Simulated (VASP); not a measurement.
# CdPt in VASP: further runs, part 2 of 2

VASP 6.6.1. Earlier steps stand in the parts before.

### Step 3. Single point, PBEsol

Contents of INCAR:

```
ALGO     = Normal         # electronic algorithm
EDIFF    = 1E-6           # SCF threshold, eV
ENCUT    = 500            # plane-wave cutoff, eV
GGA      = PS             # functional
GGA_COMPAT= F            
ISIF     = 2              # what is computed and relaxed
ISMEAR   = -1             # smearing method
LASPH    = T              # aspherical terms in the spheres
LCHARG   = F              # write CHGCAR
LREAL    = F              # projectors in reciprocal space
LWAVE    = F              # write WAVECAR
NBANDS   = 18             # bands
NELM     = 120            # most SCF steps
PREC     = Accurate       # precision mode
SIGMA    = 0.05           # smearing width, eV
```

Contents of KPOINTS:

```
k-points
0
Gamma
  9 9 7
```

Contents of POSCAR:

```
CdPt
1.0
    2.9854600000      0.0000000000      0.0000000000
    0.0000000000      2.9854600000      0.0000000000
    0.0000000000      0.0000000000      3.8460500000
Cd Pt
1 1
Direct
    0.0000000000      0.0000000000      0.0000000000
    0.5000000000      0.5000000000      0.5000000000
```

Potentials or basis: VASP PAW PBE potentials, release 64 (Cd, Pt).

The run is started by

```sh
$ cat potpaw_PBE.64/Cd/POTCAR potpaw_PBE.64/Pt/POTCAR > POTCAR
$ mpirun -np 1 vasp_std > vasp.out
```

Run time: 46 s. Hardware: 1 thread of Intel Xeon 8259CL, shared host; peak memory 0.17 GiB.

Results (log left out):

```yaml
Free_energy: -8.7742 eV
Pressure: -3.8 GPa
Band_gap_on_the_k_mesh: zero (band 11 reaches 9.28 eV, above the bottom of band 12 at 5.01 eV)
```

Stress tensor (GPa, compression positive):
```
-3.86  0.00  0.00
 0.00 -3.86  0.00
 0.00  0.00 -3.58
```

Levels at points of the mesh, in eV from the Fermi level:
```
           k point  band 9  band 10  band 11  band 12  band 13  band 14
(0.00, 0.00, 0.00)   -1.25    -1.25    -0.75     1.86     7.42     8.63
```

Caveat: the PAW data sets were made with another functional, which shifts forces and pressure a little; spin-orbit coupling is left out, which moves the levels of the heavy elements.

### Step 4. Single point, PBEsol

Contents of INCAR:

```
SYSTEM = CdPt
PREC = Accurate
ENCUT = 500
EDIFF = 1E-6
ISMEAR = -1
SIGMA = 0.05
LREAL = .False.
LASPH = .True.
NELM = 120
ALGO = Normal
ISIF = 2
LWAVE = .False.
LCHARG = .False.
GGA = PS
NBANDS = 18
GGA_COMPAT = .False.
```

Contents of KPOINTS:

```
regular mesh
0
Gamma
  9 9 7
  0 0 0
```

Changes to POSCAR since step 3:

```diff
@@ -8,3 +8,3 @@
 Direct
-    0.0000000000      0.0000000000      0.0000000000
+    0.0000000000      0.0000000000      0.0260007020
     0.5000000000      0.5000000000      0.5000000000
```

Potentials or basis: VASP PAW PBE potentials, release 64 (Cd, Pt).

The run is started by

```sh
$ cat potpaw_PBE.64/Cd/POTCAR potpaw_PBE.64/Pt/POTCAR > POTCAR
$ mpirun -np 1 vasp_std > vasp.out
```

OUTCAR:

```text
SYSTEM = CdPt
   PREC = Accurate
   ENCUT = 500
   EDIFF = 1E-6
   ISMEAR = -1
   LREAL = .False.
   LASPH = .True.
   NELM = 120
   ISIF = 2
   GGA = PS

 ion  position               nearest neighbor table
   1  0.000  0.000  0.026-   2 2.79   2 2.79   2 2.79   2 2.79   2 2.92   2 2.92   2 2.92   2 2.92

   2  0.500  0.500  0.500-   1 2.79   1 2.79   1 2.79   1 2.79   1 2.92   1 2.92   1 2.92   1 2.92

  LATTYP: Found a simple tetragonal cell.
 ALAT       =     2.9854600000
[... 695 lines left out ...]
------------------------ aborting loop because EDIFF is reached ----------------------------------------

  FORCE on cell =-STRESS in cart. coord.  units (eV):
  Direction    XX          YY          ZZ          XY          YZ          ZX
  --------------------------------------------------------------------------------------
  -------------------------------------------------------------------------------------
  Total       -0.6315554     -0.6315554     -0.6160615      0.0000000     -0.0000000      0.0000000
  in kB      -29.5178420    -29.5178420    -28.7936810      0.0000000     -0.0000000      0.0000000
  external PRESSURE =     -29.2764550 kB  Pullay stress =       0.0000000 kB

 VOLUME and BASIS-vectors are now :
 -----------------------------------------------------------------------------
  energy-cutoff  :      500.00
  volume of cell :       34.28
      direct lattice vectors                 reciprocal lattice vectors
     2.985460000  0.000000000  0.000000000     0.334956757  0.000000000  0.000000000
     0.000000000  2.985460000  0.000000000     0.000000000  0.334956757  0.000000000
     0.000000000  0.000000000  3.846050000     0.000000000  0.000000000  0.260007020

 POSITION                                       TOTAL-FORCE (eV/Angst)
 -----------------------------------------------------------------------------------
      0.00000      0.00000      0.10000        -0.000000      0.000000     -0.725356
      1.49273      1.49273      1.92302         0.000000     -0.000000      0.725356
 -----------------------------------------------------------------------------------
    total drift:                                0.000000      0.000000     -0.000287

  FREE ENERGIE OF THE ION-ELECTRON SYSTEM (eV)
  ---------------------------------------------------
  free  energy   TOTEN  =        -8.7381039664 eV

  energy  without entropy=       -8.7317354045  energy(sigma->0) =       -8.73491969
```

Run time: 41 s. Hardware: 1 thread of Intel Xeon 8259CL, shared host; peak memory 0.17 GiB.

What came out:

* Free energy: -8.7381 eV
* Pressure: -2.9 GPa
* Largest force: 0.725 eV/Å
* Band gap on the k mesh: zero (band 11 reaches 9.27 eV, above the bottom of band 12 at 5.01 eV)

Forces in eV/Å, atoms in the order of the input:
```
Cd   0.000  0.000 -0.725
Pt   0.000  0.000  0.725
```

Caveat: the PAW data sets were made with another functional, which shifts forces and pressure a little; spin-orbit coupling is left out, which moves the levels of the heavy elements.
